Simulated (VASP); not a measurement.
# Mg3Sb2: structure and properties in VASP, part 3 of 5

Aim: relax Mg3Sb2 with LDA, compute its properties on that cell and hold them against experiment. The start is a cell from a database of measured crystal structures.

VASP 6.6.1; LDA; plane waves and PAW (Mg, Sb).

So far, gap on the k-mesh (eV): 0.147 in steps 2, 3 and 4.

The database entry behind the starting cell differs from later determinations by our own check (about 0.5 % long), so it need not match the best structure at ambient conditions.

## 6. Density of states (LDA)

Here the states are counted by energy and projected on the atoms. The mesh is finer than in the run before.

File INCAR:

```
SYSTEM = Mg3Sb2
PREC = Accurate
ENCUT = 400
EDIFF = 1E-06
NELM = 100
ISMEAR = -5
SIGMA = 0.2
LREAL = .FALSE.
ALGO = Normal
GGA = CA
NBANDS = 23
LORBIT = 11
LWAVE = .FALSE.
LCHARG = .FALSE.
KPAR = 4
NEDOS = 2001
```

File POSCAR:

```
Mg3Sb2
1.0
    4.4993315010      0.0000000000      0.0000000000
   -2.2496657505      3.8965353799      0.0000000000
    0.0000000000      0.0000000000      7.1170229015
Mg Sb
3 2
Direct
    0.3333333333      0.6666666667      0.6322715899
    0.6666666667      0.3333333333      0.3677284101
    0.0000000000      0.0000000000      0.0000000000
    0.3333333333      0.6666666667      0.2243603282
    0.6666666667      0.3333333333      0.7756396718
```

File KPOINTS:

```
Automatic mesh
0
Gamma
9 9 5
0 0 0
```

PAW data sets: Mg and Sb (LDA family, release 64).

Command:

```
> mpirun -np 4 vasp_std
```

The program printed:

```text
[... set-up lines as in an earlier step ...]
 entering main loop
       N       E                     dE             d eps       ncg     rms          rms(c)
DAV:   1     0.315621334331E+02    0.31562E+02   -0.41395E+03  2300   0.425E+02
DAV:   2    -0.150535542394E+02   -0.46616E+02   -0.42385E+02  2839   0.808E+01
DAV:   3    -0.177536168051E+02   -0.27001E+01   -0.26745E+01  2969   0.197E+01
DAV:   4    -0.177799483185E+02   -0.26332E-01   -0.26326E-01  2608   0.231E+00
DAV:   5    -0.177803858145E+02   -0.43750E-03   -0.43749E-03  2933   0.315E-01    0.469E+00
DAV:   6    -0.172200830122E+02    0.56030E+00   -0.36073E-01  2489   0.210E+00    0.264E+00
DAV:   7    -0.170985445850E+02    0.12154E+00   -0.27792E-01  2798   0.177E+00    0.104E+00
DAV:   8    -0.170934293277E+02    0.51153E-02   -0.21501E-02  2545   0.566E-01    0.189E-01
DAV:   9    -0.170934157503E+02    0.13577E-04   -0.53552E-04  2811   0.118E-01    0.106E-01
DAV:  10    -0.170934081317E+02    0.76186E-05   -0.62511E-05  2707   0.320E-02    0.527E-02
DAV:  11    -0.170934058502E+02    0.22816E-05   -0.17655E-05  2742   0.155E-02    0.335E-03
DAV:  12    -0.170934058434E+02    0.67292E-08   -0.19591E-06  2663   0.555E-03
   1 F= -.17093406E+02 E0= -.17093406E+02  d E =0.000000E+00
```

Wall time 23 s (4 MPI ranks of Intel Xeon Platinum 8259CL at 2.50GHz (Skylake/Cascade Lake), shared host); peak memory 0.88 GiB; 88 s of CPU time.

From OUTCAR (step 6):

```text
   k-points           NKPTS =     50   k-points in BZ     NKDIM =     50   number of bands    NBANDS=     23

   NELECT =      16.0000    total number of electrons

 E-fermi :   4.7633

 k-point     1 :       0.0000    0.0000    0.0000
  band No.  band energies     occupation
    ...
      4       3.5874      2.00000
      5       3.5874      2.00000
      6       4.3271      2.00000
      7       4.3271      2.00000
      8       4.7583      2.00000
      9       5.9803      0.00000
     10       5.9891      0.00000
     11       7.8010      0.00000
     12       7.8010      0.00000
     13       8.5865      0.00000
    ...

  Total       -0.0197363     -0.0197363     -0.0307740     -0.0000000      0.0000000      0.0000000
  in kB       -0.2534258     -0.2534258     -0.3951572     -0.0000000      0.0000000      0.0000000
  external PRESSURE =      -0.3006696 kB  Pullay stress =       0.0000000 kB

 POSITION                                       TOTAL-FORCE (eV/Angst)
 -----------------------------------------------------------------------------------
     -0.00000      2.59769      4.49989         0.000000      0.000000     -0.005301
      2.24967      1.29885      2.61713        -0.000000     -0.000000      0.005301
      0.00000      0.00000      0.00000        -0.000000      0.000000      0.000000
     -0.00000      2.59769      1.59678         0.000000     -0.000000     -0.010175
      2.24967      1.29885      5.52025        -0.000000      0.000000      0.010175
 -----------------------------------------------------------------------------------
    total drift:                               -0.000000      0.000000     -0.000000

  FREE ENERGIE OF THE ION-ELECTRON SYSTEM (eV)
  ---------------------------------------------------
  free  energy   TOTEN  =       -17.0934058434 eV

  energy  without entropy=      -17.0934058434  energy(sigma->0) =      -17.09340584

[... 6 parts as in an earlier step ...]

[... 10 further parts left out ...]
```

This step gave:

```yaml
irreducible_k_points: 50
free_energy_toten: -17.09 eV
fermi_energy: 4.763 eV
pressure: -0.03007 GPa
gap_on_the_k_mesh: 0.1536 eV
least_direct_gap_on_the_k_mesh: 1.222 eV
```

The density of states has structure finer than the step of the table below, so its rows give means over 0.5 eV, whole bins alone (the curve runs from -12.0 to 4.30 eV). Peaks (eV: height): total -8.97: 6.62, -1.15: 4.97, 2.77: 4.75, 3.15: 4.54; Sb p -4.60: 0.718, -1.15: 1.59, 3.77: 0.348; Mg s -4.60: 0.339, 0.85: 0.255, 2.31: 0.242, 2.77: 0.269; Mg p -1.15: 0.179, 2.77: 0.279, 3.15: 0.354, 3.77: 0.275; Sb s -8.97: 3.72.

States under -12.0 eV and over 4.3 eV are left out. Density of states against energy, zero at the valence-band top; means over each step; values in states/eV/cell:

| energy (eV) | total | Sb p | Mg s | Mg p | Sb s | Sb d |
| --- | --- | --- | --- | --- | --- | --- |
| -11.0 | 0 | 0 | 0 | 0 | 0 | 0 |
| -10.5 | 0.384 | 6.2e-4 | 0.0153 | 9.7e-4 | 0.166 | 0 |
| -10.0 | 1.24 | 0.00378 | 0.0375 | 0.00737 | 0.570 | 0 |
| -9.5 | 3.01 | 0.00957 | 0.0519 | 0.0292 | 1.52 | 1.3e-4 |
| -9.0 | 3.36 | 0.00746 | 0.0225 | 0.0379 | 1.84 | 2.8e-4 |
| -8.5 | 0 | 0 | 0 | 0 | 0 | 0 |
| -8.0 | 0 | 0 | 0 | 0 | 0 | 0 |
| -7.5 | 0 | 0 | 0 | 0 | 0 | 0 |
| -7.0 | 0 | 0 | 0 | 0 | 0 | 0 |
| -6.5 | 0 | 0 | 0 | 0 | 0 | 0 |
| -6.0 | 0 | 0 | 0 | 0 | 0 | 0 |
| -5.5 | 0 | 0 | 0 | 0 | 0 | 0 |
| -5.0 | 1.06 | 0.181 | 0.100 | 0.0111 | 0.0132 | 5.5e-4 |
| -4.5 | 3.36 | 0.592 | 0.268 | 0.0584 | 0.0701 | 0.00324 |
| -4.0 | 2.33 | 0.433 | 0.160 | 0.0477 | 0.0878 | 0.00298 |
| -3.5 | 1.82 | 0.358 | 0.115 | 0.0451 | 0.0565 | 0.00411 |
| -3.0 | 2.30 | 0.494 | 0.0984 | 0.0784 | 0.0546 | 0.00617 |
| -2.5 | 2.88 | 0.685 | 0.0826 | 0.115 | 0.0486 | 0.00823 |
| -2.0 | 3.01 | 0.789 | 0.0606 | 0.123 | 0.0337 | 0.0101 |
| -1.5 | 3.39 | 0.983 | 0.0510 | 0.128 | 0.0356 | 0.0112 |
| -1.0 | 3.01 | 0.978 | 0.0218 | 0.104 | 0.0207 | 0.00791 |
| -0.5 | 0.780 | 0.284 | 0.00138 | 0.0210 | 0.00394 | 0.00146 |
| 0.0 | 0.0443 | 0.0137 | 0.00179 | 9.2e-4 | 6.2e-4 | 3.6e-4 |
| 0.5 | 0.784 | 0.0414 | 0.125 | 0.0221 | 0.0213 | 0.0254 |
| 1.0 | 1.55 | 0.0923 | 0.216 | 0.0585 | 0.0386 | 0.0517 |
| 1.5 | 2.14 | 0.108 | 0.209 | 0.0966 | 0.0873 | 0.0738 |
| 2.0 | 2.59 | 0.150 | 0.173 | 0.120 | 0.127 | 0.0916 |
| 2.5 | 3.25 | 0.208 | 0.207 | 0.176 | 0.123 | 0.132 |
| 3.0 | 3.62 | 0.251 | 0.160 | 0.253 | 0.0834 | 0.175 |
| 3.5 | 3.19 | 0.263 | 0.135 | 0.218 | 0.0636 | 0.157 |
| 4.0 | 3.16 | 0.279 | 0.111 | 0.214 | 0.0661 | 0.166 |

The gap on this mesh is 0.15 eV. In the top eV of the valence band the largest shares in the PAW spheres are Sb p 35 %. The rest lies in smaller channels or between the spheres.

## 7. Zone-centre phonons (LDA)

Zone-centre modes test whether the atoms sit at a minimum within this cell. IBRION = 8 takes the force constants from linear response, which needs tightly converged orbitals.

File INCAR:

```
SYSTEM = Mg3Sb2
PREC = Accurate
ENCUT = 400
EDIFF = 1E-08
NELM = 100
ISMEAR = 1
SIGMA = 0.2
LREAL = .FALSE.
ALGO = Normal
GGA = CA
NBANDS = 14
LORBIT = 11
LWAVE = .FALSE.
LCHARG = .FALSE.
KPAR = 4
IBRION = 8
ISIF = 2
```

POSCAR is that of step 6.

File KPOINTS:

```
Automatic mesh
0
Gamma
8 8 5
0 0 0
```

Command:

```
> mpirun -np 4 vasp_std
```

The program printed:

```text
[... set-up lines as in an earlier step ...]
 entering main loop
       N       E                     dE             d eps       ncg     rms          rms(c)
DAV:   1     0.379547282049E+02    0.37955E+02   -0.43843E+03  1120   0.694E+02
DAV:   2    -0.145318003096E+02   -0.52487E+02   -0.47032E+02  1380   0.116E+02
DAV:   3    -0.177371024882E+02   -0.32053E+01   -0.31662E+01  1486   0.308E+01
DAV:   4    -0.177788182781E+02   -0.41716E-01   -0.41703E-01  1312   0.413E+00
DAV:   5    -0.177795011582E+02   -0.68288E-03   -0.68284E-03  1518   0.608E-01    0.470E+00
DAV:   6    -0.172191590485E+02    0.56034E+00   -0.65591E-01  1258   0.345E+00    0.277E+00
DAV:   7    -0.170961312672E+02    0.12303E+00   -0.41543E-01  1408   0.280E+00    0.105E+00
DAV:   8    -0.170909109990E+02    0.52203E-02   -0.22099E-02  1234   0.837E-01    0.603E-02
DAV:   9    -0.170908234214E+02    0.87578E-04   -0.64348E-04  1434   0.176E-01    0.525E-02
DAV:  10    -0.170908277062E+02   -0.42848E-05   -0.50097E-05  1366   0.438E-02    0.219E-02
DAV:  11    -0.170908300841E+02   -0.23779E-05   -0.12539E-05  1366   0.172E-02    0.400E-03
DAV:  12    -0.170908293138E+02    0.77028E-06   -0.28801E-06  1324   0.836E-03    0.179E-03
DAV:  13    -0.170908293420E+02   -0.28155E-07   -0.16654E-07  1486   0.222E-03    0.441E-04
DAV:  14    -0.170908293443E+02   -0.23642E-08   -0.24072E-09   920   0.345E-04
   1 F= -.17090829E+02 E0= -.17091499E+02  d E =0.200874E-02
 Linear response reoptimize wavefunctions to high precision
DAV:   1    -0.170908293435E+02    0.77193E-09   -0.21544E-09  1088   0.252E-04
DAV:   2    -0.170908293436E+02   -0.89813E-11   -0.24005E-10   764   0.108E-04
 Linear response DOF=           6
 Linear response progress:
  Degree of freedom:   1/  6
       N       E                     dE             d eps       ncg     rms          rms(c)
RMM:   1    -0.281984206240E-02   -0.28198E-02   -0.13066E-03  9761   0.340E-01
RMM:   2    -0.240091138886E-02    0.41893E-03   -0.19648E-04  7150   0.775E-02    0.285E-02
RMM:   3    -0.238296651186E-02    0.17945E-04   -0.13064E-05  7698   0.188E-02    0.163E-02
RMM:   4    -0.237785627941E-02    0.51102E-05   -0.10372E-05  7379   0.145E-02    0.302E-03
RMM:   5    -0.237350538451E-02    0.43509E-05   -0.31997E-07  7897   0.343E-03    0.523E-04
RMM:   6    -0.237227885199E-02    0.12265E-05    0.15853E-08  8063   0.733E-04    0.214E-04
RMM:   7    -0.237193704336E-02    0.34181E-06    0.26512E-08  7768   0.275E-04    0.305E-05
RMM:   8    -0.237198460038E-02   -0.47557E-07    0.11443E-08  8249   0.634E-05    0.160E-05
RMM:   9    -0.237198859832E-02   -0.39979E-08    0.25749E-10  8045   0.236E-05    0.196E-06
 first order change of Fermi-energy   0.77715E-06
 force on displaced ion       1 direction 1 :  -4.468  -0.000   0.000
 Linear response progress:
  Degree of freedom:   2/  6
       N       E                     dE             d eps       ncg     rms          rms(c)
RMM:   1    -0.417167342961E-02   -0.41717E-02    0.46904E-04  2701   0.368E-01
RMM:   2    -0.323024323397E-02    0.94143E-03   -0.37485E-04  1774   0.980E-02    0.330E-02
RMM:   3    -0.318590504947E-02    0.44338E-04   -0.28207E-05  1899   0.237E-02    0.183E-02
RMM:   4    -0.315804804332E-02    0.27857E-04   -0.22322E-05  1881   0.174E-02    0.513E-03
RMM:   5    -0.315301874345E-02    0.50293E-05   -0.23419E-06  1932   0.638E-03    0.110E-03
RMM:   6    -0.315238125583E-02    0.63749E-06   -0.10790E-07  1915   0.133E-03    0.483E-04
RMM:   7    -0.315209493407E-02    0.28632E-06   -0.87954E-09  1974   0.521E-04    0.133E-04
RMM:   8    -0.315219455866E-02   -0.99625E-07    0.11525E-09  1943   0.127E-04    0.427E-05
RMM:   9    -0.315221226438E-02   -0.17706E-07   -0.18001E-11  2028   0.373E-05    0.968E-06
RMM:  10    -0.315222417796E-02   -0.11914E-07   -0.64728E-10  1975   0.139E-05    0.225E-06
RMM:  11    -0.315222577756E-02   -0.15996E-08    0.27048E-09  1938   0.415E-06    0.960E-07
 first order change of Fermi-energy   0.88462E-01
 force on displaced ion       1 direction 3 :  -0.000  -0.000  -4.212
 Linear response progress:
  Degree of freedom:   3/  6
       N       E                     dE             d eps       ncg     rms          rms(c)
RMM:   1    -0.263511008611E-02   -0.26351E-02   -0.20450E-03  5435   0.309E-01
RMM:   2    -0.216871297916E-02    0.46640E-03   -0.19562E-04  4084   0.743E-02    0.262E-02
RMM:   3    -0.215499907998E-02    0.13714E-04   -0.93498E-06  4332   0.161E-02    0.151E-02
RMM:   4    -0.214991845282E-02    0.50806E-05   -0.75265E-06  4178   0.124E-02    0.248E-03
RMM:   5    -0.214547995246E-02    0.44385E-05   -0.16561E-07  4484   0.252E-03    0.664E-04
RMM:   6    -0.214302602067E-02    0.24539E-05   -0.31861E-08  4465   0.848E-04    0.173E-04
RMM:   7    -0.214266499791E-02    0.36102E-06    0.73814E-10  4618   0.219E-04    0.303E-05
RMM:   8    -0.214271871164E-02   -0.53714E-07   -0.22176E-09  4656   0.431E-05    0.124E-05
RMM:   9    -0.214273259531E-02   -0.13884E-07   -0.61351E-11  4669   0.149E-05    0.124E-06
RMM:  10    -0.214272490305E-02    0.76923E-08    0.15096E-09  4271   0.321E-06    0.547E-07
 first order change of Fermi-energy  -0.13564E-04
 force on displaced ion       3 direction 1 :  -1.534   0.000   0.000
 Linear response progress:
  Degree of freedom:   4/  6
       N       E                     dE             d eps       ncg     rms          rms(c)
RMM:   1    -0.362752669491E-02   -0.36275E-02    0.29061E-03  2804   0.340E-01
RMM:   2    -0.283819984994E-02    0.78933E-03   -0.36316E-04  1809   0.952E-02    0.355E-02
RMM:   3    -0.272682803053E-02    0.11137E-03   -0.80411E-05  1857   0.303E-02    0.190E-02
RMM:   4    -0.265171043741E-02    0.75118E-04   -0.84506E-05  1943   0.269E-02    0.591E-03
RMM:   5    -0.263640589584E-02    0.15305E-04   -0.51101E-06  1906   0.940E-03    0.153E-03
RMM:   6    -0.263418348250E-02    0.22224E-05   -0.13951E-07  1905   0.198E-03    0.730E-04
RMM:   7    -0.263383791244E-02    0.34557E-06    0.12082E-08  1959   0.591E-04    0.267E-04
RMM:   8    -0.263409997176E-02   -0.26206E-06    0.44842E-09  1915   0.156E-04    0.704E-05
RMM:   9    -0.263414273674E-02   -0.42765E-07   -0.10359E-08  1984   0.795E-05    0.798E-06
RMM:  10    -0.263415771481E-02   -0.14978E-07   -0.40844E-08  1997   0.141E-05    0.304E-06
RMM:  11    -0.263415753990E-02    0.17491E-09   -0.55269E-09  2051   0.537E-06    0.138E-06
 first order change of Fermi-energy   0.15286E-04
 force on displaced ion       3 direction 3 :  -0.000   0.000  -3.062
 Linear response progress:
  Degree of freedom:   5/  6
       N       E                     dE             d eps       ncg     rms          rms(c)
RMM:   1    -0.299174254527E-01   -0.29917E-01    0.54715E-02  9190   0.123E+00
RMM:   2    -0.297907663488E-01    0.12666E-03   -0.12754E-03  7281   0.198E-01    0.611E-02
RMM:   3    -0.299182264546E-01   -0.12746E-03   -0.13049E-04  7665   0.504E-02    0.344E-02
RMM:   4    -0.302278582017E-01   -0.30963E-03   -0.10184E-04  7334   0.394E-02    0.584E-03
RMM:   5    -0.302494224935E-01   -0.21564E-04   -0.24377E-06  7904   0.851E-03    0.117E-03
RMM:   6    -0.302463735581E-01    0.30489E-05   -0.95583E-09  8108   0.140E-03    0.744E-04
RMM:   7    -0.302455844726E-01    0.78909E-06    0.14222E-08  7880   0.466E-04    0.766E-05
RMM:   8    -0.302452860351E-01    0.29844E-06   -0.65830E-09  8307   0.101E-04    0.251E-05
RMM:   9    -0.302451477123E-01    0.13832E-06    0.42525E-08  8258   0.334E-05    0.559E-06
RMM:  10    -0.302451805268E-01   -0.32814E-07    0.15923E-08  8459   0.818E-06    0.305E-06
RMM:  11    -0.302451791291E-01    0.13976E-08    0.59399E-09  7216   0.405E-06    0.512E-07
 first order change of Fermi-energy  -0.74508E-06
 force on displaced ion       4 direction 1 :  -4.543  -0.000  -0.000
 Linear response progress:
  Degree of freedom:   6/  6
       N       E                     dE             d eps       ncg     rms          rms(c)
RMM:   1    -0.380917439481E-01   -0.38092E-01    0.59758E-02  2161   0.124E+00
RMM:   2    -0.369714646863E-01    0.11203E-02   -0.12981E-03  1783   0.201E-01    0.522E-02
RMM:   3    -0.369951038290E-01   -0.23639E-04   -0.23944E-04  1848   0.571E-02    0.266E-02
RMM:   4    -0.371096947202E-01   -0.11459E-03   -0.52935E-05  1888   0.260E-02    0.990E-03
RMM:   5    -0.371655352525E-01   -0.55841E-04   -0.46430E-06  1898   0.962E-03    0.193E-03
RMM:   6    -0.371685463420E-01   -0.30111E-05   -0.12744E-07  1961   0.201E-03    0.721E-04
RMM:   7    -0.371680412890E-01    0.50505E-06   -0.11761E-08  1955   0.545E-04    0.181E-04
RMM:   8    -0.371677485644E-01    0.29272E-06   -0.40283E-09  1991   0.143E-04    0.506E-05
RMM:   9    -0.371679171348E-01   -0.16857E-06   -0.75150E-10  2016   0.508E-05    0.123E-05
RMM:  10    -0.371679003951E-01    0.16740E-07    0.47039E-10  2043   0.168E-05    0.257E-06
RMM:  11    -0.371679077482E-01   -0.73531E-08    0.64394E-10  1947   0.575E-06    0.178E-06
 first order change of Fermi-energy  -0.43153E-01
 force on displaced ion       4 direction 3 :   0.000  -0.000  -4.808
 Linear response finished
```

Wall time 4.2 min (4 MPI ranks); peak memory 2.5 GiB.

(Part 3 of 5 ends here.)

[Lines on the potential files, build, host, timing and source positions are cut from VASP's logs without a mark.]

[Logs are printed without paths, hosts, clocks, repeated set-up lines and the standing remarks that a program may print on its own settings, such as how far it seeks lower states.]

[Hosts, paths, dates, database ids (printed as entryN), source tags and the programs' standing remarks are cut or masked in the printed files.]

[A measured line is paired with the nearest computed mode of its activity, which favours agreement.]

[In band tables of VASP the shares of atoms and orbitals are scaled to a sum of 1 inside the atoms' spheres.]
